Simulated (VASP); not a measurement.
# BRh4 in VASP: notebook

BRh4 is run at these levels: PBEsol; tasks: single point.

Program: VASP 6.6.1. These are calculated values, not measurements. Logs are shortened: lines on timing, memory, paths and dates and some standing lists are left out, and cuts for length are marked.

## (1) The cell of the first run

The cell holds a slab with vacuum, 5 atoms: a = 2.673 Å, b = 2.673 Å, c = 24.670 Å, α = 90.00°, β = 90.00°, γ = 90.00°.

## (2) Single point, PBEsol

Contents of INCAR:

```
PREC = Accurate
ENCUT = 520
EDIFF = 1E-6
ISMEAR = 0
SIGMA = 0.1
LREAL = False
LASPH = True
NELM = 80
ALGO = Fast
ISIF = 2
LWAVE = False
LCHARG = False
LDIPOL = True
IDIPOL = 3
DIPOL = 0.5 0.5 0.497
GGA = PS
NBANDS = 40
```

Contents of KPOINTS:

```
Automatic mesh
0
Gamma
  11 11 1
```

Contents of POSCAR:

```
BRh4
1.0
    2.6728587967      0.0000000000      0.0000000000
    0.0000000000      2.6728587967      0.0000000000
    0.0000000000      0.0000000000     24.6699897408
Rh B
4 1
Direct
    0.5000000000      0.5000000000      0.3445481773
    0.0000000000      0.0000000000      0.4211593393
    0.5000000000      0.5000000000      0.4969568516
    0.0000000000      0.0000000000      0.5745354963
    0.0000000000      0.0000000000      0.6495106724
```

Potentials or basis: VASP PAW PBE potentials, release 64 (Rh_pv, B).

The run is started by

```bash
$ cat potpaw_PBE.64/Rh_pv/POTCAR potpaw_PBE.64/B/POTCAR > POTCAR
$ mpirun -np 1 vasp_std > vasp.out
```

OUTCAR:

```text
PREC = Accurate
   ENCUT = 520
   EDIFF = 1E-6
   ISMEAR = 0
   LREAL = False
   LASPH = True
   NELM = 80
   ISIF = 2
   GGA = PS

 ion  position               nearest neighbor table
   1  0.500  0.500  0.345-   2 2.67   2 2.67   2 2.67   2 2.67
   2  0.000  0.000  0.421-   3 2.66   3 2.66   3 2.66   3 2.66   1 2.67   1 2.67   1 2.67   1 2.67

   3  0.500  0.500  0.497-   2 2.66   2 2.66   2 2.66   2 2.66   4 2.69   4 2.69   4 2.69   4 2.69

   4  0.000  0.000  0.575-   5 1.85   3 2.69   3 2.69   3 2.69   3 2.69
   5  0.000  0.000  0.650-   4 1.85

  LATTYP: Found a simple tetragonal cell.
 ALAT       =     2.6728587967
 C/A-ratio  =     9.2298140745

  Lattice vectors:

 A1 = (   2.6728587967,   0.0000000000,   0.0000000000)
 A2 = (   0.0000000000,   2.6728587967,   0.0000000000)
 A3 = (   0.0000000000,   0.0000000000,  24.6699897408)

Analysis of symmetry for initial positions (statically):
=====================================================================
 Subroutine PRICEL returns:
 Original cell was already a primitive cell.

 Routine SETGRP: Setting up the symmetry group for a
 simple tetragonal supercell.

 Subroutine GETGRP returns: Found  8 space group operations
 (whereof  8 operations were pure point group operations)
 out of a pool of 16 trial point group operations.

The static configuration has the point symmetry C_4v.

Analysis of symmetry for dynamics (positions and initial velocities):
=====================================================================
 Subroutine PRICEL returns:
 Original cell was already a primitive cell.

 Routine SETGRP: Setting up the symmetry group for a
 simple tetragonal supercell.

 Subroutine GETGRP returns: Found  8 space group operations
 (whereof  8 operations were pure point group operations)
 out of a pool of 16 trial point group operations.

The dynamic configuration has the point symmetry C_4v.

 Subroutine INISYM returns: Found  8 space group operations
 (whereof  8 operations are pure point group operations),
 and found     1 'primitive' translations

----------------------------------------------------------------------------------------

                                     Primitive cell

  volume of cell :     176.2467

  direct lattice vectors                    reciprocal lattice vectors
     2.672858797  0.000000000  0.000000000     0.374131249  0.000000000  0.000000000
     0.000000000  2.672858797  0.000000000     0.000000000  0.374131249  0.000000000
     0.000000000  0.000000000 24.669989741     0.000000000  0.000000000  0.040535080

  length of vectors
     2.672858797  2.672858797 24.669989741     0.374131249  0.374131249  0.040535080

  position of ions in fractional coordinates (direct lattice)
     0.500000000  0.500000000  0.344548177
     0.000000000  0.000000000  0.421159339
     0.500000000  0.500000000  0.496956852
     0.000000000  0.000000000  0.574535496
     0.000000000  0.000000000  0.649510672

  ion indices of the primitive-cell ions
   primitive index   ion index
                 1           1
                 2           2
                 3           3
                 4           4
                 5           5

----------------------------------------------------------------------------------------

 KPOINTS: Automatic mesh

Automatic generation of k-mesh.
 Grid dimensions read from file:
 generate k-points for:   11   11    1

 Generating k-lattice:

  Cartesian coordinates                     Fractional coordinates (reciprocal lattice)
     0.034011932  0.000000000  0.000000000     0.090909091  0.000000000  0.000000000
     0.000000000  0.034011932  0.000000000     0.000000000  0.090909091  0.000000000
     0.000000000  0.000000000  0.040535080     0.000000000  0.000000000  1.000000000

  Length of vectors
     0.034011932  0.034011932  0.040535080

  Shift w.r.t. Gamma in fractional coordinates (k-lattice)
     0.000000000  0.000000000  0.000000000

 Subroutine IBZKPT returns following result:
 ===========================================

 Found     21 irreducible k-points:

 Following reciprocal coordinates:
            Coordinates               Weight
  0.000000  0.000000  0.000000      1.000000
  0.090909  0.000000  0.000000      4.000000
  0.181818  0.000000  0.000000      4.000000
  0.272727  0.000000  0.000000      4.000000
  0.363636  0.000000  0.000000      4.000000
  0.454545  0.000000  0.000000      4.000000
[... 13 lines left out ...]
  0.454545  0.363636  0.000000      8.000000
  0.454545  0.454545  0.000000      4.000000
   k-points           NKPTS =     21   k-points in BZ     NKDIM =     21   number of bands    NBANDS=     40
   number of dos      NEDOS =    301   number of ions     NIONS =      5
   total plane-waves  NPLWV =  76800
   dimension x,y,z NGX =    20 NGY =   20 NGZ =  192
   dimension x,y,z NGXF=    40 NGYF=   40 NGZF=  384
   ions per type =               4   1
   NGX,Y,Z   is equivalent  to a cutoff of  12.44, 12.44, 12.94 a.u.
   NGXF,Y,Z  is equivalent  to a cutoff of  24.88, 24.88, 25.88 a.u.
 SYSTEM =  unknown system
   PREC   = accura    normal or accurate (medium, high low for compatibility)
   ISTART =      0    job   : 0-new  1-cont  2-samecut
   ICHARG =      2    charge: 1-file 2-atom 10-const
   ISPIN  =      1    spin polarized calculation?
   LNONCOLLINEAR =      F non collinear calculations
   LSORBIT =      F    spin-orbit coupling
   LASPH  =      T    aspherical Exc in radial PAW
   ENCUT  =  520.0 eV  38.22 Ry    6.18 a.u.   4.97  4.97 45.87*2*pi/ulx,y,z
   NELM   =     80;   NELMIN=  2; NELMDL= -5     # of ELM steps
   EDIFF  = 0.1E-05   stopping-criterion for ELM
   LREAL  =      F    real-space projection
   EDIFFG = 0.1E-04   stopping-criterion for IOM
   NSW    =      0    number of steps for IOM
   IBRION =     -1    ionic relax: 0-MD 1-quasi-New 2-CG
   NFREE  =      0    steps in history (QN), initial steepest desc. (CG)
   ISIF   =      2    stress and relaxation
   ISYM   =      2    0-nonsym 1-usesym 2-fastsym
   POTIM  = 0.5000    time-step for ionic-motion
   TEBEG  =    0.0;   TEEND  =   0.0 temperature during run
   PSTRESS=    0.0 pullay stress
   NELECT =      63.0000    total number of electrons
   NUPDOWN=      -1.0000    fix difference up-down
   EMIN   =  10.00;   EMAX   =-10.00  energy-range for DOS
   EFERMI =   0.00;   METHOD = LEGACY
   ISMEAR =     0;   SIGMA  =   0.10  broadening in eV -4-tet -1-fermi 0-gaus
   EFERMI_NEDOS =   21; number of points for ismear=-14 and -15
   IALGO  =     68    algorithm
   IMIX   =      4    mixing-type and parameters
     AMIX     =   0.40;   BMIX     =  1.00
     AMIX_MAG =   1.60;   BMIX_MAG =  1.00
  volume/ion in A,a.u.               =      35.25       237.87
  Fermi-wavevector in a.u.,A,eV,Ry     =   1.161845  2.195568 18.366269  1.349883
  Thomas-Fermi vector in A             =   2.298412
   LORBIT       =      0    0 simple, 1 ext, 2 COOP (PROOUT), +10 PAW based schemes
   GGA     = PS    functional components
   LHFCALC =     F    Hartree Fock is set to
   AEXX    =    0.0000 exact exchange contribution
   IVDW    =     0    specifies the selected vdW correction
   LEPSILON=     F    determine dielectric tensor
   LRPA    =     F    only Hartree local field effects (RPA)
 non-spin polarized calculation
 RMM-DIIS sequential band-by-band and
 Gauss-broadening in eV      SIGMA  =   0.10
  energy-cutoff  :      520.00
  volume of cell :      176.25
 maximum number of plane-waves:      4777
 NGX is ok and might be reduce to    20
   NGX =  9   NGY =  9   NGZ = 91

 dipolmoment           0.000000      0.000000     -0.028167 electrons x Angstroem

 number of electron      62.9999990 magnetization

 dipolmoment           0.000000      0.000000      0.029790 electrons x Angstroem

 Free energy of the ion-electron system (eV)
  ---------------------------------------------------
  ext. energy  EPLUGINS =         0.00000000
  ---------------------------------------------------
  free energy    TOTEN  =       -35.21577091 eV

  energy without entropy =      -35.18476033  energy(sigma->0) =      -35.20026562

 E-fermi :   0.4063     XC(G=0):  -5.8507

 val. band max:        0.3959774883   @ k =   0.0909   0.0000   0.0000
 cond. band min:       0.4218933547   @ k =   0.0909   0.0000   0.0000
 fundamental gap:      0.0259158664
 Fermi energy:         0.4063003274

 k-point     1 :       0.0000    0.0000    0.0000
  band No.  band energies     occupation
      1     -46.5836      2.00000
      2     -46.3120      2.00000
      3     -46.2025      2.00000
      4     -46.2025      2.00000
      5     -46.0377      2.00000
      6     -46.0196      2.00000
[... 32 lines left out ...]
     39       6.8068      0.00000
     40       6.8292      0.00000

 k-point     2 :       0.0909    0.0000    0.0000
  band No.  band energies     occupation
      1     -46.5739      2.00000
      2     -46.3341      2.00000
      3     -46.2193      2.00000
      4     -46.1966      2.00000
      5     -46.0753      2.00000
      6     -46.0182      2.00000
[... 32 lines left out ...]
     39       6.1460      0.00000
     40       6.9039      0.00000

 k-point     3 :       0.1818    0.0000    0.0000
  band No.  band energies     occupation
      1     -46.5509      2.00000
      2     -46.4050      2.00000
      3     -46.2652      2.00000
      4     -46.1805      2.00000
      5     -46.1332      2.00000
      6     -46.0290      2.00000
[... 724 lines left out ...]
  band No.  band energies     occupation
      1     -46.6017      2.00000
      2     -46.5722      2.00000
      3     -46.3993      2.00000
      4     -46.3431      2.00000
      5     -46.2740      2.00000
      6     -46.2042      2.00000
[... 32 lines left out ...]
     39       6.5977      0.00000
     40       8.1413      0.00000

 k-point    21 :       0.4545    0.4545    0.0000
  band No.  band energies     occupation
      1     -46.6111      2.00000
      2     -46.6106      2.00000
      3     -46.3824      2.00000
      4     -46.3644      2.00000
      5     -46.2814      2.00000
      6     -46.2138      2.00000
[... 32 lines left out ...]
     39       7.5965      0.00000
     40       8.4066      0.00000

------------------------ aborting loop because EDIFF is reached ----------------------------------------

 vacuum level on the upper side and lower side of the slab       (xc-potential included)         0.185        -0.536

  FORCE on cell =-STRESS in cart. coord.  units (eV):
  Direction    XX          YY          ZZ          XY          YZ          ZX
  --------------------------------------------------------------------------------------
  -------------------------------------------------------------------------------------
  Total       -3.1729387     -3.1729387     -1.0015962      0.0000000     -0.0000000      0.0000000
  in kB      -28.8437190    -28.8437190     -9.1050480      0.0000000     -0.0000000      0.0000000
  external PRESSURE =     -22.2641620 kB  Pullay stress =       0.0000000 kB

 VOLUME and BASIS-vectors are now :
 -----------------------------------------------------------------------------
  energy-cutoff  :      520.00
  volume of cell :      176.25
      direct lattice vectors                 reciprocal lattice vectors
     2.672858797  0.000000000  0.000000000     0.374131249  0.000000000  0.000000000
     0.000000000  2.672858797  0.000000000     0.000000000  0.374131249  0.000000000
     0.000000000  0.000000000 24.669989741     0.000000000  0.000000000  0.040535080

 POSITION                                       TOTAL-FORCE (eV/Angst)
 -----------------------------------------------------------------------------------
      1.33643      1.33643      8.50000        -0.000000      0.000000      0.612165
      0.00000      0.00000     10.39000         0.000000     -0.000000     -0.607583
      1.33643      1.33643     12.25992        -0.000000      0.000000      0.007230
      0.00000      0.00000     14.17378         0.000000      0.000000     -0.135662
      0.00000      0.00000     16.02342         0.000000      0.000000      0.123850
 -----------------------------------------------------------------------------------
    total drift:                               -0.000000      0.000000      0.000640

  FREE ENERGIE OF THE ION-ELECTRON SYSTEM (eV)
  ---------------------------------------------------
  free  energy   TOTEN  =       -35.2157709137 eV

  energy  without entropy=      -35.1847603325  energy(sigma->0) =      -35.20026562

 vacuum level on the upper side and lower side of the slab         6.177         5.454
```

It took 3.1 min on 1 thread of Intel Xeon 6975P-C (Granite Rapids), shared host; peak memory 0.32 GiB.

What came out:

```
Free energy            : -35.2158 eV
Largest force          : 0.612 eV/Å
Band gap on the k mesh : zero (an odd number of electrons rules out a gap without spin polarisation)
```

Forces on the atoms (eV/Å):
```
Rh   0.000  0.000  0.612
Rh   0.000  0.000 -0.608
Rh   0.000  0.000  0.007
Rh   0.000  0.000 -0.136
B    0.000  0.000  0.124
```

Levels at points of the mesh, in eV from the Fermi level:
| k point | band 28 | band 29 | band 30 | band 31 | band 32 | band 33 | band 34 | band 35 | band 36 | band 37 |
| --- | --- | --- | --- | --- | --- | --- | --- | --- | --- | --- |
| (0.00, 0.00, 0.00) | -1.15 | -0.79 | -0.50 | -0.50 | -0.16 | 0.42 | 0.53 | 0.66 | 0.66 | 0.68 |

Caveat: the PAW data sets were made with another functional, which shifts forces and pressure a little.

## (3) Single point, PBEsol

Contents of INCAR:

```
PREC = Accurate ; ENCUT = 520
EDIFF = 1E-7 ; ISMEAR = 0
SIGMA = 0.1 ; LREAL = F
LASPH = T ; NELM = 60
ALGO = Fast ; ISIF = 2
LWAVE = F ; LCHARG = F
LDIPOL = T ; IDIPOL = 3
DIPOL = 0.5 0.5 0.491 ; GGA = PS
NBANDS = 40
```

Contents of KPOINTS:

```
regular mesh
0
Gamma
  11 11 1
```

Contents of POSCAR:

```
BRh4
1.0
    2.6728587967      0.0000000000      0.0000000000
    0.0000000000      2.6728587967      0.0000000000
    0.0000000000      0.0000000000     24.6699897408
Rh B
4 1
Direct
    0.5000000000      0.5000000000      0.3445481773
    0.0000000000      0.0000000000      0.4211593393
    0.5000000000      0.5000000000      0.4955171734
    0.0000000000      0.0000000000      0.5816383660
    0.5000000000      0.5000000000      0.6117627322
```

Potentials or basis: VASP PAW PBE potentials, release 64 (Rh_pv, B).

The run is started by

```bash
$ cat potpaw_PBE.64/Rh_pv/POTCAR potpaw_PBE.64/B/POTCAR > POTCAR
$ mpirun -np 1 vasp_std > vasp.out
```

OUTCAR:

```text
PREC = Accurate
   ENCUT = 520
   EDIFF = 1E-7
   ISMEAR = 0
   LREAL = F
   LASPH = T
   NELM = 60
   ISIF = 2
   GGA = PS

 ion  position               nearest neighbor table
   1  0.500  0.500  0.345-   2 2.67   2 2.67   2 2.67   2 2.67
   2  0.000  0.000  0.421-   3 2.63   3 2.63   3 2.63   3 2.63   1 2.67   1 2.67   1 2.67   1 2.67

   3  0.500  0.500  0.496-   2 2.63   2 2.63   2 2.63   2 2.63   4 2.84   4 2.84   4 2.84   4 2.84

   4  0.000  0.000  0.582-   5 2.03   5 2.03   5 2.03   5 2.03   3 2.84   3 2.84   3 2.84   3 2.84

   5  0.500  0.500  0.612-   4 2.03   4 2.03   4 2.03   4 2.03

  LATTYP: Found a simple tetragonal cell.
 ALAT       =     2.6728587967
 C/A-ratio  =     9.2298140745

  Lattice vectors:

 A1 = (   2.6728587967,   0.0000000000,   0.0000000000)
 A2 = (   0.0000000000,   2.6728587967,   0.0000000000)
 A3 = (   0.0000000000,   0.0000000000,  24.6699897408)

Analysis of symmetry for initial positions (statically):
=====================================================================
 Subroutine PRICEL returns:
[... 183 lines left out ...]
 fundamental gap:      0.0337257526
 Fermi energy:         1.0033881316

 k-point     1 :       0.0000    0.0000    0.0000
  band No.  band energies     occupation
      1     -46.2585      2.00000
      2     -46.2585      2.00000
      3     -46.0616      2.00000
      4     -45.9561      2.00000
      5     -45.6727      2.00000
      6     -45.6727      2.00000
[... 892 lines left out ...]
     39       9.1972      0.00000
     40       9.9085      0.00000

------------------------ aborting loop because EDIFF is reached ----------------------------------------

 vacuum level on the upper side and lower side of the slab       (xc-potential included)        -0.455         0.299

  FORCE on cell =-STRESS in cart. coord.  units (eV):
  Direction    XX          YY          ZZ          XY          YZ          ZX
  --------------------------------------------------------------------------------------
  -------------------------------------------------------------------------------------
  Total        1.5918418      1.5918418     -1.0897664      0.0000000      0.0000000      0.0000000
  in kB       14.4706985     14.4706985     -9.9065628      0.0000000      0.0000000      0.0000000
  external PRESSURE =       6.3449447 kB  Pullay stress =       0.0000000 kB

 VOLUME and BASIS-vectors are now :
 -----------------------------------------------------------------------------
  energy-cutoff  :      520.00
  volume of cell :      176.25
      direct lattice vectors                 reciprocal lattice vectors
     2.672858797  0.000000000  0.000000000     0.374131249  0.000000000  0.000000000
     0.000000000  2.672858797  0.000000000     0.000000000  0.374131249  0.000000000
     0.000000000  0.000000000 24.669989741     0.000000000  0.000000000  0.040535080

 POSITION                                       TOTAL-FORCE (eV/Angst)
 -----------------------------------------------------------------------------------
      1.33643      1.33643      8.50000        -0.000000      0.000000      0.563367
      0.00000      0.00000     10.39000         0.000000     -0.000000     -0.559043
      1.33643      1.33643     12.22440         0.000000     -0.000000     -0.005100
      0.00000      0.00000     14.34901         0.000000     -0.000000     -0.027492
      1.33643      1.33643     15.09218         0.000000     -0.000000      0.028268
 -----------------------------------------------------------------------------------
    total drift:                               -0.000000      0.000000     -0.000387

  FREE ENERGIE OF THE ION-ELECTRON SYSTEM (eV)
  ---------------------------------------------------
  free  energy   TOTEN  =       -37.6009046540 eV

  energy  without entropy=      -37.5710245720  energy(sigma->0) =      -37.58596461

 vacuum level on the upper side and lower side of the slab         5.248         6.011
```

It took 2.3 min on 1 thread of Intel Xeon 6975P-C (Granite Rapids), shared host; peak memory 0.32 GiB.

Results:

| Quantity | Value |
| --- | --- |
| Free energy | -37.6009 eV |
| Largest force | 0.563 eV/Å |
| Band gap on the k mesh | zero (an odd number of electrons rules out a gap without spin polarisation) |

Forces on the atoms (eV/Å):
```
Rh   0.000  0.000  0.563
Rh   0.000  0.000 -0.559
Rh   0.000  0.000 -0.005
Rh   0.000  0.000 -0.027
B    0.000  0.000  0.028
```

Levels at points of the mesh, in eV from the Fermi level:
```csv
k point,band 29,band 30,band 31,band 32,band 33,band 34,band 35,band 36
"(0.00, 0.00, 0.00)",-0.91,-0.91,-0.80,-0.72,0.11,0.53,0.53,0.60
```

Caveat: the PAW data sets were made with another functional, which shifts forces and pressure a little.
